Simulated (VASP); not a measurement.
# ScIr2 (Fd-3m) in VASP: further runs, part 2 of 2

VASP 6.6.1. The steps go on from the part before.

## Step 5: Single point, PBEsol

This run uses another cell than the first one, of 16.12 Å³/atom.

INCAR

```
PREC = Accurate ; ENCUT = 520
EDIFF = 1E-6 ; ISMEAR = 1
SIGMA = 0.05 ; LREAL = False
LASPH = True ; NELM = 60
ALGO = Normal ; ISIF = 2
LWAVE = False ; LCHARG = False
GGA = PS ; NBANDS = 38
```

KPOINTS

```
regular mesh
0
Gamma
  6 6 6
```

POSCAR

```
ScIr2
1.0
    0.0000000000      3.6431245907      3.6431245907
    3.6431245907      0.0000000000      3.6431245907
    3.6431245907      3.6431245907      0.0000000000
Sc Ir
2 4
Direct
    0.0000000000      0.0000000000      0.0000000000
    0.2500000000      0.2500000000      0.2500000000
    0.6250000000      0.6250000000      0.6250000000
    0.1250000000      0.6250000000      0.6250000000
    0.6250000000      0.6250000000      0.1250000000
    0.6250000000      0.1250000000      0.6250000000
```

Potentials or basis: VASP PAW PBE potentials, release 64 (Sc_sv, Ir).

Run with:

```
cat potpaw_PBE.64/Sc_sv/POTCAR potpaw_PBE.64/Ir/POTCAR > POTCAR
mpirun -np 1 vasp_std > vasp.out
```

OUTCAR:

```text
PREC = Accurate
   ENCUT = 520
   EDIFF = 1E-6
   ISMEAR = 1
   LREAL = False
   LASPH = True
   NELM = 60
   ISIF = 2
   GGA = PS

 ion  position               nearest neighbor table
   1  0.000  0.000  0.000-   3 3.02   5 3.02   6 3.02   3 3.02   4 3.02   5 3.02   3 3.02   4 3.02
                             6 3.02   4 3.02   5 3.02   6 3.02   2 3.16   2 3.16   2 3.16   2 3.16
   2  0.250  0.250  0.250-   4 3.02   5 3.02   6 3.02   3 3.02   4 3.02   6 3.02   3 3.02   4 3.02
                             5 3.02   3 3.02   5 3.02   6 3.02   1 3.16   1 3.16   1 3.16   1 3.16
   3  0.625  0.625  0.625-   4 2.58   5 2.58   6 2.58   5 2.58   6 2.58   4 2.58   1 3.02   2 3.02
                             1 3.02   2 3.02   1 3.02   2 3.02
   4  0.125  0.625  0.625-   3 2.58   5 2.58   6 2.58   3 2.58   5 2.58   6 2.58   2 3.02   1 3.02
                             1 3.02   2 3.02   2 3.02   1 3.02
   5  0.625  0.625  0.125-   3 2.58   3 2.58   4 2.58   6 2.58   6 2.58   4 2.58   1 3.02   2 3.02
                             1 3.02   2 3.02   1 3.02   2 3.02
   6  0.625  0.125  0.625-   3 2.58   5 2.58   3 2.58   4 2.58   5 2.58   4 2.58   2 3.02   1 3.02
                             2 3.02   2 3.02   1 3.02   1 3.02

  LATTYP: Found a face centered cubic cell.
 ALAT       =     7.2862491814

  Lattice vectors:
[... 187 lines left out ...]

 k-point     1 :       0.0000    0.0000    0.0000
  band No.  band energies     occupation
      1     -41.5577      2.00000
      2     -41.4955      2.00000
      3     -20.3408      2.00000
      4     -20.3408      2.00000
      5     -20.3408      2.00000
      6     -20.1812      2.00000
[... 645 lines left out ...]
     37      10.8345      0.00000
     38      10.8523      0.00000

------------------------ aborting loop because EDIFF is reached ----------------------------------------

  FORCE on cell =-STRESS in cart. coord.  units (eV):
  Direction    XX          YY          ZZ          XY          YZ          ZX
  --------------------------------------------------------------------------------------
  -------------------------------------------------------------------------------------
  Total        2.7249290      2.7249290      2.7249290      0.0000000      0.0000000      0.0000000
  in kB       45.1454207     45.1454207     45.1454207      0.0000000      0.0000000      0.0000000
  external PRESSURE =      45.1454207 kB  Pullay stress =       0.0000000 kB

 VOLUME and BASIS-vectors are now :
 -----------------------------------------------------------------------------
  energy-cutoff  :      520.00
  volume of cell :       96.71
      direct lattice vectors                 reciprocal lattice vectors
     0.000000000  3.643124591  3.643124591    -0.137244826  0.137244826  0.137244826
     3.643124591  0.000000000  3.643124591     0.137244826 -0.137244826  0.137244826
     3.643124591  3.643124591  0.000000000     0.137244826  0.137244826 -0.137244826

 POSITION                                       TOTAL-FORCE (eV/Angst)
 -----------------------------------------------------------------------------------
      0.00000      0.00000      0.00000         0.000000      0.000000      0.000000
      1.82156      1.82156      1.82156        -0.000000     -0.000000     -0.000000
      4.55391      4.55391      4.55391        -0.000000      0.000000     -0.000000
      4.55391      2.73234      2.73234        -0.000000      0.000000     -0.000000
      2.73234      2.73234      4.55391        -0.000000      0.000000     -0.000000
      2.73234      4.55391      2.73234        -0.000000      0.000000     -0.000000
 -----------------------------------------------------------------------------------
    total drift:                                0.000000      0.000000      0.000000

  FREE ENERGIE OF THE ION-ELECTRON SYSTEM (eV)
  ---------------------------------------------------
  free  energy   TOTEN  =       -56.8258919588 eV

  energy  without entropy=      -56.8255255882  energy(sigma->0) =      -56.82576984
```

stdout:

```text
POSCAR found type information on POSCAR ScIr
 POSCAR found :  2 types and       6 ions
 scaLAPACK will be used
 -----------------------------------------------------------------------------
|                                                                             |
|                                                                             |
|     You enforced a specific xc type in the INCAR file but a different       |
|     I HOPE YOU KNOW WHAT YOU ARE DOING!                                     |
|                                                                             |
 -----------------------------------------------------------------------------

 LDA part: xc-table for (Slater+PW92), standard interpolation
 POSCAR, INCAR and KPOINTS ok, starting setup
 FFT: planning ... GRIDC
 FFT: planning ... GRID_SOFT
 FFT: planning ... GRID
 WAVECAR not read
 entering main loop
```

Run time: 74 s. Hardware: 1 thread of Intel Xeon Platinum 8275CL at 3.00GHz (Skylake/Cascade Lake), shared host; peak memory 0.26 GiB.

Results:

| Property | Result |
| --- | --- |
| Free energy | -56.8259 eV |
| Pressure | 4.5 GPa |
| Band gap on the k mesh | zero (bands 29 and 30 overlap by 0.61 eV) |

Caveat: the cell stands under pressure; the PAW data sets were made with another functional, which shifts forces and pressure a little; spin-orbit coupling is left out, which moves the levels of the heavy elements.

## Step 6: The runs side by side

```csv
cell,gap on the mesh (eV),pressure (GPa)
"a = 5.017 Å, angles 60.0°, 6 atoms",none,29.4
"a = 5.063 Å, angles 60.0°, 6 atoms",none,19.9
"a = 5.108 Å, angles 60.0°, 6 atoms",none,11.7
"a = 5.152 Å, angles 60.0°, 6 atoms",none,4.5
```

Alike in all rows: task single point; level PBEsol; potentials or basis VASP PAW PBE potentials, release 64 (Sc_sv, Ir); no spin polarisation; k mesh 6 × 6 × 6; cutoff (eV) 520; smearing methfessel-paxton 0.05 eV.

Caveats: the cell stands under pressure; the PAW data sets were made with another functional, which shifts forces and pressure a little; spin-orbit coupling is left out, which moves the levels of the heavy elements.

Absolute energies hang on the potentials; compare differences alone.
